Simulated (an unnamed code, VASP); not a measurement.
# YCo4B: VASP beside the unnamed code, part 2 of 2

Aim: how closely do two programs agree when they are given the same cell, functional and k mesh? The two relaxations start from unlike cells of this crystal (the structure described is the unnamed code's start), so only their ends are compared.

VASP 6.6.1 and the unnamed code.

So far: The starting structure; the unnamed code: relaxation of cell and atoms, BLYP with D3(BJ).

**3. VASP: relaxation of cell and atoms, BLYP with D3(BJ)**

Level of this step: BLYP with D3(BJ), spin-polarised from a ferromagnetic start; plane waves and PAW (Y_sv, Co, B) (VASP).

Its own start cell and the same functional (in two slightly different forms), mesh and smearing now go to VASP, with its own data sets.

Lines of VASP's logs that name or quote its potential files are left out.

Contents of INCAR:

```
SYSTEM = YCo4B
PREC = Accurate
ENCUT = 600
EDIFF = 1E-07
NELM = 200
ISMEAR = 0
SIGMA = 0.1
LREAL = .FALSE.
ALGO = Normal
GGA = B5
ALDAX = 1
AGGAX = 1
AGGAC = 1
ALDAC = 0
IVDW = 12
VDW_S6 = 1
VDW_S8 = 2.6996
VDW_A1 = 0.4298
VDW_A2 = 4.2359
NBANDS = 73
ISPIN = 2
MAGMOM = -0.09 -0.09 1.56 1.56 0.71 0.71 0.71 0.71 0.71 0.71 -0.03 -0.03
LASPH = .TRUE.
LMAXMIX = 4
LORBIT = 11
LWAVE = .FALSE.
LCHARG = .FALSE.
ISIF = 3
IBRION = 2
NSW = 80
EDIFFG = -0.005
GGA_COMPAT = .FALSE.
NELMIN = 4
KPAR = 2
```

Contents of POSCAR:

```
YCo4B
1.0
    4.9463303227      0.0000000000      0.0000000000
   -2.4731651614      4.2836481670      0.0000000000
    0.0000000000      0.0000000000      6.7674971257
Y Co B
2 8 2
Direct
    0.0000000000      0.0000000000      0.5000000000
    0.0000000000      0.0000000000      0.0000000000
    0.3333332567      0.6666665133      0.0000000000
    0.6666666283      0.3333332567      0.0000000000
    0.5000000000      0.0000000000      0.2868846203
    0.5000000000      0.5000000000      0.2868846203
    0.0000000000      0.5000000000      0.2868846203
    0.0000000000      0.5000000000      0.7131153797
    0.5000000000      0.5000000000      0.7131153797
    0.5000000000      0.0000000000      0.7131153797
    0.3333332567      0.6666665133      0.5000000000
    0.6666666283      0.3333332567      0.5000000000
```

Contents of KPOINTS:

```
Automatic mesh
0
Gamma
9 9 4
0 0 0
```

The projector-augmented-wave data sets are Y_sv, Co and B (PBE family, release 64).

Started as:

```
$ mpirun -np 2 vasp_std
```

Numbers of over 12 decimals in the logs are rounded to 6 here.

Log:

```text
[banner, memory and clock lines left out]
running    2 mpi-ranks, on    1 nodes
 distrk:  each k-point on    1 cores,    2 groups
 distr:  one band on    1 cores,    1 groups

 POSCAR found type information on POSCAR Y CoB
 POSCAR found :  3 types and      12 ions
|                                                                             |
|               ----> ADVICE to this user running VASP <----                  |
|                                                                             |
|     You enforced a specific xc type in the INCAR file but a different       |
|     [... a line on the potential file left out ...]
|     I HOPE YOU KNOW WHAT YOU ARE DOING!                                     |
|                                                                             |

 LDA part: xc-table for (Slater(with rela. corr.)+VWN5), standard interpolation
 POSCAR, INCAR and KPOINTS ok, starting setup
 FFT: planning ... GRIDC
 FFT: planning ... GRID_SOFT
 FFT: planning ... GRID
 WAVECAR not read
 entering main loop
       N       E                     dE             d eps       ncg     rms          rms(c)
DAV:   1     0.953529089854E+03    0.95353E+03   -0.46057E+04 10512   0.188E+03
DAV:   2     0.258514289793E+02   -0.92768E+03   -0.87567E+03 10512   0.437E+02
DAV:   3    -0.806235853709E+02   -0.10648E+03   -0.92956E+02 11176   0.166E+02
DAV:   4    -0.896498009975E+02   -0.90262E+01   -0.88538E+01 17102   0.393E+01
DAV:   5    -0.899533897584E+02   -0.30359E+00   -0.30228E+00 15480   0.631E+00    0.715E+01
DAV:   6    -0.106413428318E+03   -0.16460E+02   -0.15660E+02 13260   0.142E+02    0.593E+01
DAV:   7    -0.872023268872E+02    0.19211E+02   -0.11667E+02 14803   0.107E+02    0.545E+01
DAV:   8    -0.908934003762E+02   -0.36911E+01   -0.91418E+01 14710   0.930E+01    0.506E+01
DAV:   9    -0.782927891041E+02    0.12601E+02   -0.13392E+01 13969   0.386E+01    0.249E+01
DAV:  10    -0.754783413395E+02    0.28144E+01   -0.35721E+00 16028   0.226E+01    0.183E+01
DAV:  11    -0.746795699820E+02    0.79877E+00   -0.23741E+00 16270   0.150E+01    0.942E+00
DAV:  12    -0.746745190479E+02    0.50509E-02   -0.13155E+00 11913   0.102E+01    0.373E+00
DAV:  13    -0.747853932565E+02   -0.11087E+00   -0.16931E-01 12869   0.344E+00    0.638E+00
DAV:  14    -0.748046648531E+02   -0.19272E-01   -0.27951E-02 14990   0.119E+00    0.611E+00
[...]
DAV:  22    -0.748588991106E+02   -0.23080E-03   -0.11637E-03 13398   0.453E-01    0.629E-02
DAV:  23    -0.748589057189E+02   -0.66083E-05   -0.40842E-04 14574   0.131E-01    0.112E-01
DAV:  24    -0.748589131807E+02   -0.74618E-05   -0.13444E-04 12523   0.127E-01    0.287E-02
DAV:  25    -0.748589203949E+02   -0.72143E-05   -0.13304E-05 14275   0.293E-02    0.126E-02
DAV:  26    -0.748589223097E+02   -0.19148E-05   -0.32655E-06 14113   0.135E-02    0.137E-02
DAV:  27    -0.748589221006E+02    0.20911E-06   -0.13570E-06 13533   0.143E-02    0.500E-03
DAV:  28    -0.748589222541E+02   -0.15350E-06   -0.56124E-07  9155   0.551E-03    0.181E-03
DAV:  29    -0.748589222746E+02   -0.20469E-07   -0.95101E-08  6142   0.306E-03
   1 F= -.85946998E+02 E0= -.85906767E+02  d E =-.859470E+02  mag=     6.5320
 curvature:   0.00 expect dE= 0.000E+00 dE for cont linesearch  0.000E+00
 trial: gam= 0.00000 g(F)=  0.230E-05 g(S)=  0.271E-04 ort = 0.000E+00 (trialstep = 0.100E+01)
 search vector abs. value=  0.294E-04
 bond charge predicted
       N       E                     dE             d eps       ncg     rms          rms(c)
DAV:   1    -0.748537205187E+02    0.52017E-02   -0.47173E-03 11651   0.491E-01    0.216E-01
DAV:   2    -0.748541768102E+02   -0.45629E-03   -0.41427E-03 12813   0.610E-01    0.309E-01
DAV:   3    -0.748534990700E+02    0.67774E-03   -0.18339E-03 12268   0.451E-01    0.201E-01
DAV:   4    -0.748534061632E+02    0.92907E-04   -0.34148E-04 13086   0.214E-01    0.376E-02
DAV:   5    -0.748533907878E+02    0.15375E-04   -0.42592E-05 16368   0.342E-02    0.205E-02
DAV:   6    -0.748533902617E+02    0.52607E-06   -0.73725E-06 19020   0.110E-02    0.217E-02
DAV:   7    -0.748533904407E+02   -0.17894E-06   -0.71379E-07 13756   0.646E-03    0.183E-02
DAV:   8    -0.748533900134E+02    0.42731E-06   -0.11267E-06 17657   0.671E-03    0.410E-03
DAV:   9    -0.748533899240E+02    0.89336E-07   -0.18370E-07  8432   0.314E-03
   2 F= -.85946995E+02 E0= -.85906812E+02  d E =0.317080E-05  mag=     6.5266
 trial-energy change:    0.000003  1 .order   -0.000003   -0.000029    0.000024
 step:   0.3950(harm=  0.5471)  dis= 0.00005  next Energy=   -85.947003 (dE=-0.546E-05)
 bond charge predicted
       N       E                     dE             d eps       ncg     rms          rms(c)
DAV:   1    -0.748568652737E+02   -0.34753E-02   -0.17312E-03 11679   0.298E-01    0.132E-01
DAV:   2    -0.748570321636E+02   -0.16689E-03   -0.15216E-03 12821   0.370E-01    0.186E-01
DAV:   3    -0.748567599682E+02    0.27220E-03   -0.62336E-04 12200   0.257E-01    0.716E-02
DAV:   4    -0.748567517527E+02    0.82155E-05   -0.72797E-05 14631   0.942E-02    0.365E-02
DAV:   5    -0.748567429557E+02    0.87970E-05   -0.17707E-05 18387   0.360E-02    0.138E-02
DAV:   6    -0.748567424392E+02    0.51650E-06   -0.29514E-06 19081   0.802E-03    0.134E-02
DAV:   7    -0.748567425935E+02   -0.15439E-06   -0.26789E-07  9836   0.320E-03    0.116E-02
DAV:   8    -0.748567425963E+02   -0.27721E-08   -0.41493E-07 14203   0.393E-03
   3 F= -.85947002E+02 E0= -.85906787E+02  d E =-.406792E-05  mag=     6.5294
 curvature:  -0.24 expect dE=-0.230E-05 dE for cont linesearch -0.495E-07
 trial: gam= 0.40469 g(F)=  0.646E-06 g(S)=  0.881E-05 ort =-0.245E-05 (trialstep = 0.879E+00)
 search vector abs. value=  0.123E-04
 reached required accuracy - stopping structural energy minimisation
```

Parts of OUTCAR (step 3):

```text
ion  position               nearest neighbor table
   1  0.000  0.000  0.500-  11 2.86  12 2.86  12 2.86  11 2.86  11 2.86  12 2.86   5 2.86   5 2.86
                            10 2.86  10 2.86   9 2.86   6 2.86   6 2.86   9 2.86   7 2.86   8 2.86
   2  0.000  0.000  0.000-   3 2.86   4 2.86   4 2.86   3 2.86   3 2.86   4 2.86   5 3.14  10 3.14
                             5 3.14  10 3.14   9 3.14   6 3.14   6 3.14   9 3.14   7 3.14   7 3.14
   3  0.333  0.667  0.000-   6 2.41   9 2.41   8 2.41   7 2.41   5 2.41  10 2.41   2 2.86   4 2.86
                             4 2.86   2 2.86   2 2.86   4 2.86
   4  0.667  0.333  0.000-   5 2.41  10 2.41   9 2.41   6 2.41   7 2.41   8 2.41   3 2.86   2 2.86
                             3 2.86   2 2.86   2 2.86   3 2.86
   5  0.500  0.000  0.287-  12 2.03  11 2.03   4 2.41   3 2.41   7 2.47   7 2.47   6 2.47   6 2.47
                             1 2.86   1 2.86  10 2.88   2 3.14   2 3.14
   6  0.500  0.500  0.287-  11 2.03  12 2.03   3 2.41   4 2.41   7 2.47   7 2.47   5 2.47   5 2.47
                             1 2.86   1 2.86   9 2.88   2 3.14   2 3.14
   7  0.000  0.500  0.287-  11 2.03  12 2.03   3 2.41   4 2.41   6 2.47   6 2.47   5 2.47   5 2.47
                             1 2.86   1 2.86   8 2.88   2 3.14   2 3.14
   8  0.000  0.500  0.713-  11 2.03  12 2.03   3 2.41   4 2.41   9 2.47   9 2.47  10 2.47  10 2.47
                             1 2.86   1 2.86   7 2.88   2 3.14   2 3.14
   9  0.500  0.500  0.713-  11 2.03  12 2.03   3 2.41   4 2.41   8 2.47   8 2.47  10 2.47  10 2.47
                             1 2.86   1 2.86   6 2.88   2 3.14   2 3.14
  10  0.500  0.000  0.713-  12 2.03  11 2.03   4 2.41   3 2.41   8 2.47   8 2.47   9 2.47   9 2.47
                             1 2.86   1 2.86   5 2.88   2 3.14   2 3.14
  11  0.333  0.667  0.500-   6 2.03   9 2.03   8 2.03   7 2.03   5 2.03  10 2.03   1 2.86   1 2.86
                             1 2.86
  12  0.667  0.333  0.500-   5 2.03  10 2.03   9 2.03   6 2.03   7 2.03   8 2.03   1 2.86   1 2.86
                             1 2.86

  LATTYP: Found a hexagonal cell.
 ALAT       =     4.9463303227
 C/A-ratio  =     1.3681854393

 Subroutine GETGRP returns: Found 24 space group operations
 (whereof 24 operations were pure point group operations)

The static configuration has the point symmetry D_6h.

 Found     36 irreducible k-points:

   k-points           NKPTS =     36   k-points in BZ     NKDIM =     36   number of bands    NBANDS=     73

   dimension x,y,z NGX =    40 NGY =   40 NGZ =   54
   dimension x,y,z NGXF=    80 NGYF=   80 NGZF=  108

   ENCUT  =  600.0 eV  44.10 Ry    6.64 a.u.   9.88  9.88 13.52*2*pi/ulx,y,z

   NELECT =     100.0000    total number of electrons

 k-points in reciprocal lattice and weights: Automatic mesh
   0.00000000  0.00000000  0.00000000       0.003
   0.11111111 -0.00000000  0.00000000       0.019
   0.22222222 -0.00000000  0.00000000       0.019
   0.33333333 -0.00000000  0.00000000       0.019
   0.44444444 -0.00000000  0.00000000       0.019
   0.11111111  0.11111111  0.00000000       0.019
   0.22222222  0.11111111  0.00000000       0.037
   0.33333333  0.11111111  0.00000000       0.037
   0.44444444  0.11111111  0.00000000       0.019
[...]
0.33333333  0.22222222  0.50000000       0.037
   0.33333333  0.33333333  0.50000000       0.006

 Edisp (eV)  -11.09360

 average (electrostatic) potential at core
       1 -31.1330       2 -31.4479       3 -79.7955       4 -79.7955       5 -79.5232
       6 -79.5232       7 -79.5232       8 -79.5232       9 -79.5232      10 -79.5232
      11 -23.9059      12 -23.9059

 E-fermi :   8.8201

 spin component 1
 k-point     1 :       0.0000    0.0000    0.0000
  band No.  band energies     occupation
    ...
     49       8.4286      1.00000
     50       8.4286      1.00000
     51       8.5489      0.99994
     52       8.5853      0.99955
     53       8.5853      0.99955
     54       9.0510      0.00055
     55       9.0594      0.00036
     56       9.2278      0.00000
     57       9.2278      0.00000
     58      10.1505      0.00000
    ...

 k-point     2 :       0.1111   -0.0000    0.0000
  band No.  band energies     occupation
    ...
     50       8.5720      0.99977
     51       8.6244      0.99717
     52       8.6873      0.96980
     53       8.6898      0.96727
     54       8.8161      0.52234
     55       8.8632      0.27116
     56       9.4370      0.00000
     57       9.5465      0.00000
     58       9.7306      0.00000
     59      10.1050      0.00000
    ...

 k-point     3 :       0.2222   -0.0000    0.0000
  band No.  band energies     occupation
    ...
     50       8.3579      1.00000
     51       8.5209      0.99999
     52       8.6370      0.99519
     53       8.7449      0.85625
     54       8.7619      0.79457
     55       9.1537      0.00000
     56       9.1644      0.00000
     57       9.9649      0.00000
     58      10.0439      0.00000
     59      10.1476      0.00000
    ...

 k-point     4 :       0.3333   -0.0000    0.0000
  band No.  band energies     occupation
    ...
     50       8.0792      1.00000
     51       8.4699      1.00000
     52       8.5661      0.99984
     53       8.6532      0.99087
     54       8.7160      0.92961
     55       8.8286      0.45210
     56       9.6087      0.00000
     57      10.3096      0.00000
     58      10.3409      0.00000
     59      10.5769      0.00000
    ...

 k-point     5 :       0.4444   -0.0000    0.0000
  band No.  band energies     occupation
    ...
     51       8.4502      1.00000
     52       8.4786      1.00000
     53       8.4850      1.00000
     54       8.7113      0.93811
     55       8.7453      0.85486
     56       9.8143      0.00000
     57      10.5003      0.00000
     58      10.5255      0.00000
     59      10.7011      0.00000
     60      11.0912      0.00000
    ...

 k-point     6 :       0.1111    0.1111    0.0000
  band No.  band energies     occupation
    ...
     50       8.5085      0.99999
     51       8.5300      0.99998
     52       8.6385      0.99489
     53       8.7561      0.81726
     54       8.7805      0.71203
     55       8.9998      0.00553
     56       9.2282      0.00000
     57       9.7118      0.00000
     58       9.9763      0.00000
     59      10.3633      0.00000
    ...

 Edisp (eV)  -11.09026

  Total       0.03278     0.03278    -0.00651    -0.00000     0.00000     0.00000
  in kB       0.36639     0.36639    -0.07277    -0.00000     0.00000     0.00000
  external pressure =        0.22 kB  Pullay stress =        0.00 kB

  energy-cutoff  :      600.00
  volume of cell :      143.36
      direct lattice vectors                 reciprocal lattice vectors
     4.946161485  0.000000000  0.000000000     0.202176982  0.116726922 -0.000000000
    -2.473080742  4.283501949 -0.000000000    -0.000000000  0.233453845 -0.000000000
     0.000000000  0.000000000  6.766677054    -0.000000000  0.000000000  0.147783024

 POSITION                                       TOTAL-FORCE (eV/Angst)
 -----------------------------------------------------------------------------------
     -0.00000      0.00000      3.38334         0.000000     -0.000000      0.000000
     -0.00000      0.00000     -0.00000         0.000000     -0.000000      0.000000
      0.00000      2.85567     -0.00000         0.000000      0.000000      0.000000
      2.47308      1.42783     -0.00000        -0.000000     -0.000000      0.000000
      2.47308      0.00000      1.94131        -0.000000      0.000000      0.001494
      1.23654      2.14175      1.94131        -0.000000     -0.000000      0.001494
     -1.23654      2.14175      1.94131         0.000000      0.000000      0.001494
     -1.23654      2.14175      4.82537        -0.000000      0.000000     -0.001494
      1.23654      2.14175      4.82537        -0.000000     -0.000000     -0.001494
     -0.00000      4.28350      4.82537        -0.000000      0.000000     -0.001494
      0.00000      2.85567      3.38334        -0.000000      0.000000      0.000000
      2.47308      1.42783      3.38334         0.000000      0.000000      0.000000
 -----------------------------------------------------------------------------------
    total drift:                               -0.000000      0.000117      0.000000

  FREE ENERGIE OF THE ION-ELECTRON SYSTEM (eV)
  ---------------------------------------------------
  free  energy   TOTEN  =       -85.9470020850 eV

  energy  without entropy=      -85.8665718532  energy(sigma->0) =      -85.90678697

 reached required accuracy - stopping structural energy minimisation

 total charge
# of ion       s       p       d       f       tot
--------------------------------------------------
    1        2.242   6.497   1.177   0.079   9.995
    2        2.230   6.423   1.077   0.053   9.784
    3        0.516   0.459   7.304   0.000   8.279
    4        0.516   0.459   7.304   0.000   8.279
    5        0.516   0.563   7.437   0.000   8.517
    6        0.516   0.563   7.437   0.000   8.517
    7        0.516   0.563   7.437   0.000   8.517
    8        0.516   0.563   7.437   0.000   8.517
    9        0.516   0.563   7.437   0.000   8.517
   10        0.516   0.563   7.437   0.000   8.517
   11        0.743   1.162   0.000   0.000   1.905
   12        0.743   1.162   0.000   0.000   1.905
--------------------------------------------------
tot         10.087  19.543  61.485   0.131  91.246

 magnetization (x)
# of ion       s       p       d       f       tot
--------------------------------------------------
    1       -0.004  -0.045  -0.112  -0.003  -0.164
    2       -0.012  -0.037  -0.101  -0.000  -0.151
    3        0.015  -0.016   1.509   0.000   1.508
    4        0.015  -0.016   1.509   0.000   1.508
    5       -0.003  -0.017   0.692   0.000   0.672
    6       -0.003  -0.017   0.692   0.000   0.672
    7       -0.003  -0.017   0.692   0.000   0.672
    8       -0.003  -0.017   0.692   0.000   0.672
    9       -0.003  -0.017   0.692   0.000   0.672
   10       -0.003  -0.017   0.692   0.000   0.672
   11       -0.007  -0.029   0.000   0.000  -0.036
   12       -0.007  -0.029   0.000   0.000  -0.036
--------------------------------------------------
tot         -0.015  -0.272   6.954  -0.003   6.663

[... 6 further parts left out ...]
```

CONTCAR:

```
YCo4B
   1.00000000000000
     4.9461614848880302    0.0000000000000020    0.0000000000000000
    -2.4730807424940116    4.2835019491194251   -0.0000000000000000
     0.0000000000000000    0.0000000000000000    6.7666770536601328
  Y               Co              B
     2     8     2
Direct
     0.0000000000000000    0.0000000000000000    0.5000000000000000
     0.0000000000000000    0.0000000000000000    0.0000000000000000
     0.3333332567000014    0.6666665133000009    0.0000000000000000
     0.6666666282999998    0.3333332567000014    0.0000000000000000
     0.5000000000000000    0.0000000000000000    0.2868925601566306
     0.5000000000000000    0.5000000000000000    0.2868925601566306
     0.0000000000000000    0.5000000000000000    0.2868925601566306
     0.0000000000000000    0.5000000000000000    0.7131074398433694
     0.5000000000000000    0.5000000000000000    0.7131074398433694
     0.5000000000000000    1.0000000000000000    0.7131074398433694
     0.3333332567000014    0.6666665133000009    0.5000000000000000
     0.6666666282999998    0.3333332567000014    0.5000000000000000
```

The magnetic state follows from one typed start and may not be the lowest. Dispersion corrections of this kind ignore metallic screening and tend to overbind metals.

**4. Differences**

Known differences besides the potentials themselves: VASP starts from the moments at which the unnamed code ended; the data sets hold 164 valence electrons in the unnamed code (on its default PAW (the set named soft_2) files) and 100 in VASP; the cutoff is 420 eV in the unnamed code and 600 eV in VASP; the unnamed code makes its cores anew for this functional, VASP keeps those of its PBE data sets; VASP's log shows a relativistic correction to its local exchange, the unnamed code's none; site moments are counted in spheres of each program's own size. Total energies have different zeros and are not compared.

The two programs side by side:

| quantity | unnamed code | VASP | difference |
| --- | --- | --- | --- |
| volume (Å³) | 143.61 | 143.36 | +0.17 % |
| edge a after relaxation, in the typed setting (Å) | 4.954 | 4.946 | +0.15 % |
| edge c after relaxation, in the typed setting (Å) | 6.758 | 6.767 | -0.13 % |
| total moment (μB) | 6.80 | 6.53 | +0.27 |
| moment on Co4 (μB) | 1.56 | 1.51 | +0.06 |
| moment on Co3 (μB) | 1.56 | 1.51 | +0.06 |
| moment on Co6 (μB) | 0.71 | 0.67 | +0.03 |
| moment on Co5 (μB) | 0.71 | 0.67 | +0.03 |
| moment on Co7 (μB) | 0.71 | 0.67 | +0.03 |
| moment on Co8 (μB) | 0.71 | 0.67 | +0.03 |
| moment on Co10 (μB) | 0.71 | 0.67 | +0.03 |
| moment on Co9 (μB) | 0.71 | 0.67 | +0.03 |

**5. Summary of results**

```json
{"difference in volume (relaxation of cell and atoms, BLYP with D3(BJ))": "0.17 %"}
```

In words: The difference in volume is 0.17 % (relaxation of cell and atoms, BLYP with D3(BJ)), within the 1.2 % picked in this series as the mark of a large difference, as far as the stopping tolerances let one tell. The data sets hold unlike numbers of valence electrons (164 in the unnamed code and 100 in VASP), so part of the differences may come from the potentials. How closely two codes agree says nothing of how well the functional describes the real material.

[Lines on the potential files, build, host, timing and source positions are cut from VASP's logs without a mark.]

[Logs are printed without paths, hosts, clocks, repeated set-up lines and the standing remarks that a program may print on its own settings, such as how far it seeks lower states.]

[Hosts, paths, dates, database ids (printed as entryN), source tags and the programs' standing remarks are cut or masked in the printed files.]

[VASP runs that did not converge can be left out without a line of their own.]
